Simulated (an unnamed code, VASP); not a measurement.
**P2S5 (P-1): VASP beside the unnamed code**

One calculation is typed for both programs; each brings its own data sets. How far apart do they land? Of the first pair: The structure shown is the start of the unnamed-code relaxation below; VASP solves that cell, so the two are compared at the walk's first step.

Calculated with the unnamed code; plane waves, with VASP 6.6.1 beside it; PBE.

## (1) Set-up

The cell holds 28 atoms: 8 P and 20 S. Its edges and angles: a = 9.321 Å, b = 9.461 Å, c = 9.462 Å, α = 92.6°, β = 101.1°, γ = 109.1°.

## (2) the unnamed code: relaxation, PBE

The unnamed code runs on its default PAW (the set named soft_2) files.

The two programs are compared at the cell with which this relaxation starts, whose forces are those of its first step.

Contents of input.yaml:

```yaml
crystal:
  lattice:
    - [9.3209008, 0.0, 0.0]
    - [-3.1006088, 8.9385038, 0.0]
    - [-1.8186041, -1.082604, 9.2224361]
  atoms:
    - { symbol: P, position: [0.2584225, 0.09019798, 0.81390114] }
    - { symbol: P, position: [0.7415775, 0.90980202, 0.18609886] }
    - { symbol: P, position: [0.91633456, 0.1627652, 0.7180587] }
    - { symbol: P, position: [0.08366544, 0.8372348, 0.2819413] }
    - { symbol: P, position: [0.26403972, 0.43280101, 0.70421925] }
    - { symbol: P, position: [0.73596028, 0.56719899, 0.29578075] }
    - { symbol: P, position: [0.17977797, 0.34203189, 0.03403126] }
    - { symbol: P, position: [0.82022203, 0.65796811, 0.96596874] }
    - { symbol: S, position: [0.3477017, 0.935927, 0.80893499] }
    - { symbol: S, position: [0.6522983, 0.064073, 0.19106501] }
    - { symbol: S, position: [0.02052247, 0.99694751, 0.71581226] }
    - { symbol: S, position: [0.97947753, 0.00305249, 0.28418774] }
    - { symbol: S, position: [0.3682258, 0.2665992, 0.70114296] }
    - { symbol: S, position: [0.6317742, 0.7334008, 0.29885704] }
    - { symbol: S, position: [0.28480133, 0.17667345, 0.02989336] }
    - { symbol: S, position: [0.71519867, 0.82332655, 0.97010664] }
    - { symbol: S, position: [0.70027276, 0.07602264, 0.62993646] }
    - { symbol: S, position: [0.29972724, 0.92397736, 0.37006354] }
    - { symbol: S, position: [0.02649808, 0.33758561, 0.60424184] }
    - { symbol: S, position: [0.97350192, 0.66241439, 0.39575816] }
    - { symbol: S, position: [0.94249676, 0.24759392, 0.93417226] }
    - { symbol: S, position: [0.05750324, 0.75240608, 0.06582774] }
    - { symbol: S, position: [0.36221582, 0.59408484, 0.60302068] }
    - { symbol: S, position: [0.63778418, 0.40591516, 0.39697932] }
    - { symbol: S, position: [0.28723152, 0.51754669, 0.91970261] }
    - { symbol: S, position: [0.71276848, 0.48245331, 0.08029739] }
    - { symbol: S, position: [0.20270719, 0.41945015, 0.23002874] }
    - { symbol: S, position: [0.79729281, 0.58054985, 0.76997126] }
basis:
  ecutwfc: 420
  xc_grid: 2
hamiltonian:
  xc: pbe
kpoints:
  mp_grid: { grid: [3, 3, 3] }
scf:
  occupations: { method: fermi_dirac, width: 0.01 }
  max_iter: 150
output:
  forces: true
  stress: true
relax:
  f_tol: 0.01
  max_steps: 60
  cell: {}
checkpoint:
  write: "../pbe.run"
  compress: false
  write_wavefunctions: false
  write_every: 100000
```

Started as:

```bash
$ dft run input.yaml --threads 4 --pin off --max-ram 5652MiB --backend cpu --events-out ev --progress --plain --runs-dir out
```

Numbers of over 12 decimals in the logs are rounded to 6 here.

Log:

```text
Engine: dft, aarch64-unknown-linux-gnu
Pseudopotentials: kind: paw
Pseudopotential: P, paw, valence charge 5, recommended cutoff 420 eV (normal), P.paw
Pseudopotential: S, paw, valence charge 6, recommended cutoff 420 eV (normal), S.paw
Functional definition: PBE
  parameter kappa = 0.804
  parameter beta = 0.066725
  exchange = pbe_x(kappa = kappa, mu = beta*pi^2/3)
  correlation = pbe_c(beta = beta)
Crystal: 28 atoms, lattice volume = 768.366 Å³
Basis set: ecut = 420 eV, 15027 PW (Γ), exchange–correlation on 128×128×128 points (8 copies of the dense FFT grid, shifted against one another)
Bands: 108, of which v1, the nominal top of the filled ones, is band 80 counted from 1 (79 counted from 0)
Symmetry: 2 space group operations
Space group: P-1 (ITA 2), of the structure as read, at distance tolerance 9.2e-5 Å
k-points: 14 of 27
Non-local potential: P, projectors of the file, l = 0: 2, l = 1: 2, l = 2: 2
Non-local potential: S, projectors of the file, l = 0: 2, l = 1: 2, l = 2: 2
PAW form: soft (Blöchl's): semilocal exchange-correlation on the pseudo side does not see the compensation charge
PAW one-centre angular grid: P, 110 points (default); XC on 64 Gauss nodes
PAW one-centre angular grid: S, 110 points (default); XC on 64 Gauss nodes
Initial density: superposition of atomic densities (neutral atoms: chi_scale 0, normalization atom), corrected by the library's trained network
Initial wavefunctions: pseudopotential atomic-orbital guess
Functional: x = pbe(κ = 0.804, μ = 0.219515), c = pbe(β = 0.066725)
SCF iter   1: F=—  HF=-24091.096671 eV  |F-HF|=—  |Δ(HF+E_count)|=         —  Δρ=2.61e-3  dr2=7.70e-2  ethr=1.77e-3  ⟨swp⟩=8.0  Hψ=8089  notcnv=0  defer=17
preconditioner: auto → Resta (q_TF=auto, 2.100 Å⁻¹)  ε∞=3.9  [insulator: Δε(μ)=2.591 eV  Ē_g=9.899 eV  σ=0.010 eV  W_gap=1.00  n_scr=118 (ndim 8)  ℏωp=16.9 eV  f_vac=0.081  D(μ)=0.00/eV (n_scr^D=0)  ε∞_Penn≈3.9]
SCF iter   2: F=—  HF=-24091.081402 eV  |F-HF|=—  |Δ(HF+E_count)|=   1.53e-2  Δρ=1.27e-3  dr2=1.63e-2  ethr=4.81e-5  ⟨swp⟩=3.0  Hψ=2769  notcnv=0  defer=280
SCF iter   3: F=—  HF=-24091.083171 eV  |F-HF|=—  |Δ(HF+E_count)|=   1.77e-3  Δρ=5.81e-4  dr2=3.01e-3  ethr=1.02e-5  ⟨swp⟩=3.0  Hψ=2142  notcnv=0  defer=280
SCF iter   4: F=—  HF=-24091.084871 eV  |F-HF|=—  |Δ(HF+E_count)|=   1.70e-3  Δρ=1.48e-4  dr2=3.15e-4  ethr=1.88e-6  ⟨swp⟩=3.0  Hψ=2417  notcnv=0  defer=280
SCF iter   5: F=—  HF=-24091.085120 eV  |F-HF|=—  |Δ(HF+E_count)|=   2.49e-4  Δρ=4.92e-5  dr2=3.45e-5  ethr=1.97e-7  ⟨swp⟩=2.3  Hψ=2156  notcnv=0  defer=280
SCF iter   6: F=—  HF=-24091.085934 eV  |F-HF|=—  |Δ(HF+E_count)|=   8.14e-4  Δρ=2.05e-5  dr2=8.42e-6  ethr=2.16e-8  ⟨swp⟩=2.1  Hψ=2228  notcnv=0  defer=280
SCF iter   7: F=—  HF=-24091.085935 eV  |F-HF|=—  |Δ(HF+E_count)|=   8.29e-7  Δρ=7.10e-6  dr2=8.50e-7  ethr=5.26e-9  ⟨swp⟩=2.0  Hψ=1952  notcnv=0  defer=280
SCF iter   8: F=-24091.085935 eV  HF=-24091.085935 eV  |F-HF|=7.75e-9  |Δ(HF+E_count)|=   2.37e-7  Δρ=2.06e-6  dr2=6.05e-8  ethr=6.25e-11  ⟨swp⟩=3.5  Hψ=6636  notcnv=0
SCF 1 converged in 8 iterations: F = -24091.085935 eV  dr2 = 6.05e-8
  greatest PAW one-centre occupation: 0.874 electrons in one spin orbital (limit 2), on the S atom at site 27 (counted from 0), in its partial waves of l = 0
relax step   1: F+E_penalty+E_count = -24091.08593499 eV  Δ(F+E_penalty+E_count) = +0.000e0 eV  max|allowed force component| = 5.075e-1 eV/Å  Δτ_max = 0.0000 Å  P = +2.140 GPa  Ω = 768.366 Å³  (8 SCF iters, dr2 threshold 1.00e-7 eV, accepted)
[...]
relax step  37: F+E_penalty+E_count = -24091.48624566 eV  Δ(F+E_penalty+E_count) = -5.611e-4 eV  max|allowed force component| = 9.125e-3 eV/Å  Δτ_max = 0.0158 Å  P = +0.005 GPa  Ω = 972.107 Å³  energy of the carried Pulay correction = -2.951e-3 eV  (8 SCF iters, dr2 threshold 8.91e-9 eV, accepted)
[...]
relax step  38: F+E_penalty+E_count = -24091.48995282 eV  Δ(F+E_penalty+E_count) = -3.707e-3 eV  max|allowed force component| = 8.929e-3 eV/Å  Δτ_max = 0.0000 Å  P = +0.006 GPa  Ω = 972.107 Å³  stress off target by 1.77e-2 GPa  SCF on the basis re-selected at this cell (its energy is not comparable with the rows above)  (6 SCF iters)
basis re-selected at this cell: Δ(F+E_penalty+E_count) = -3.707e-3 eV, ΔP = +0.001 GPa vs the last step (what re-selecting the basis moved, of the pressure what is left beyond the Pulay correction that the steps carried, after the strain that the cell walked since its last selection, with what the two solves' SCF thresholds leave and, on support functions, any second-order correction that the steps lacked; it is no m [...]
SCF converged after 6 iterations
Free energy (F): -24091.489953 eV
Harris-Foulkes:  -24091.489953 eV  (|F-HF|=1.82e-11)
Internal energy: -24091.489953 eV  (E = F + TS)
E sigma→0 (E₀):  -24091.489953 eV
Fermi energy:    1.415560 eV
--- Per-component energies (eV) ---
  E_band       = -901.138821
  E_kinetic    = 2702.878709
  E_local      = -7888.065524  (includes V_loc(G=0)·N_el)
  E_nonlocal   = 834.772903
  E_hartree    = 2916.130584
  E_xc         = -2427.629131
  E_vxc        = -2224.415980  (∫ρ·V_xc dr)
  E_paw        = -16558.925705  (= ΣΔE_a)
  E_vpaw       = -158.570352  (= ΣTr[D̂ρ^β])
  E_aug_tail   = 0.000061  (compensation charges beyond the density's cutoff)
  E_ewald      = -3670.651850
  E_smearing   = -0.000000  (= −TS)
  E_closure    = 0.000000  (closes the sum)
  Σ components = -24091.489953   (vs F -24091.489953, Δ=0.00e0)
--- Forces (eV/Å), atoms counted from 1 ---
  atom   1  P     -0.00416326    -0.00179236    -0.00424800
  atom   2  P      0.00416326     0.00179236     0.00424800
  atom   3  P      0.00440162    -0.00528428    -0.00414366
  atom   4  P     -0.00440162     0.00528428     0.00414366
  atom   5  P      0.00136197    -0.00250521    -0.00175091
  atom   6  P     -0.00136197     0.00250521     0.00175091
  atom   7  P      0.00311022     0.00091059     0.00286926
  atom   8  P     -0.00311022    -0.00091059    -0.00286926
  atom   9  S      0.00176489    -0.00096445    -0.00074833
  atom  10  S     -0.00176489     0.00096445     0.00074833
  atom  11  S     -0.00346180    -0.00110244    -0.00158387
  atom  12  S      0.00346180     0.00110244     0.00158387
  atom  13  S      0.00282864     0.00408283    -0.00519982
  atom  14  S     -0.00282864    -0.00408283     0.00519982
  atom  15  S      0.00049064     0.00252111     0.00892890
  atom  16  S     -0.00049064    -0.00252111    -0.00892890
  atom  17  S     -0.00118527     0.00115645     0.00198622
  atom  18  S      0.00118527    -0.00115645    -0.00198622
  atom  19  S     -0.00170279     0.00294848    -0.00322493
  atom  20  S      0.00170279    -0.00294848     0.00322493
  atom  21  S     -0.00284286     0.00168254     0.00867941
  atom  22  S      0.00284286    -0.00168254    -0.00867941
  atom  23  S     -0.00012703     0.00032382     0.00056192
  atom  24  S      0.00012703    -0.00032382    -0.00056192
  atom  25  S      0.00014605     0.00168990     0.00386712
  atom  26  S     -0.00014605    -0.00168990    -0.00386712
  atom  27  S      0.00031790    -0.00233435    -0.00669523
  atom  28  S     -0.00031790     0.00233435     0.00669523
  max |Σ_I F_I| component: 0.00e0 eV/Å
--- Stress (GPa, compression-positive) ---
        0.004455       0.001301       0.007417
        0.001301       0.001844       0.001908
        0.007417       0.001908       0.013106
  P = ⅓ Tr σ = 0.0065 GPa (0.065 kbar)
--- Relaxed structure (36 steps of the walk, 28 accepted, 2 SCFs on fresh bases) ---
  F+E_penalty+E_count = -24091.48995282 eV   max|allowed force component| = 8.929e-3 eV/Å   (the final SCF, on the basis selected at the relaxed cell)
  cell:  # Å, volume = 972.1068 Å³
    - [10.026581, 0.022617, 0.391060]
    - [-3.313665, 9.538043, -0.180770]
    - [-1.571988, -1.212836, 10.102128]
  atoms:
    - { symbol: P, position: [0.227120, 0.087203, 0.772374] }
    - { symbol: P, position: [0.772880, 0.912797, 0.227626] }
    - { symbol: P, position: [0.919358, 0.175775, 0.755323] }
    - { symbol: P, position: [0.080642, 0.824225, 0.244677] }
    - { symbol: P, position: [0.233253, 0.414268, 0.686970] }
    - { symbol: P, position: [0.766747, 0.585732, 0.313030] }
    - { symbol: P, position: [0.200991, 0.339938, 0.00766146] }
    - { symbol: P, position: [0.799009, 0.660062, 0.992339] }
    - { symbol: S, position: [0.300049, 0.934867, 0.741915] }
    - { symbol: S, position: [0.699951, 0.065133, 0.258085] }
    - { symbol: S, position: [0.00171648, 1.009101, 0.722807] }
    - { symbol: S, position: [0.998284, -0.00910127, 0.277193] }
    - { symbol: S, position: [0.315068, 0.247375, 0.653957] }
    - { symbol: S, position: [0.684932, 0.752625, 0.346043] }
    - { symbol: S, position: [0.282720, 0.172966, -0.025983] }
    - { symbol: S, position: [0.717280, 0.827034, 1.025983] }
    - { symbol: S, position: [0.714818, 0.103922, 0.710792] }
    - { symbol: S, position: [0.285182, 0.896078, 0.289208] }
    - { symbol: S, position: [0.00803064, 0.335623, 0.636798] }
    - { symbol: S, position: [0.991969, 0.664377, 0.363202] }
    - { symbol: S, position: [0.975745, 0.261482, 0.956956] }
    - { symbol: S, position: [0.024255, 0.738518, 0.043044] }
    - { symbol: S, position: [0.312842, 0.559842, 0.579518] }
    - { symbol: S, position: [0.687158, 0.440158, 0.420482] }
    - { symbol: S, position: [0.288906, 0.499690, 0.888675] }
    - { symbol: S, position: [0.711094, 0.500310, 0.111325] }
    - { symbol: S, position: [0.251314, 0.417177, 0.190793] }
    - { symbol: S, position: [0.748686, 0.582823, 0.809207] }
```

Wall time 12 min (4 threads of Arm Neoverse V2, shared host).

The column dr2 measures how far the density is from self-consistency, as an energy; F and HF (Harris–Foulkes) agree once it is small.

(Continued in part 2 of 3.)

[Lines on the potential files, build, host, timing and source positions are cut from VASP's logs without a mark.]

[Logs are printed without paths, hosts, clocks, repeated set-up lines and the standing remarks that a program may print on its own settings, such as how far it seeks lower states.]

[Hosts, paths, dates, database ids (printed as entryN), source tags and the programs' standing remarks are cut or masked in the printed files.]

[VASP runs that did not converge can be left out without a line of their own.]
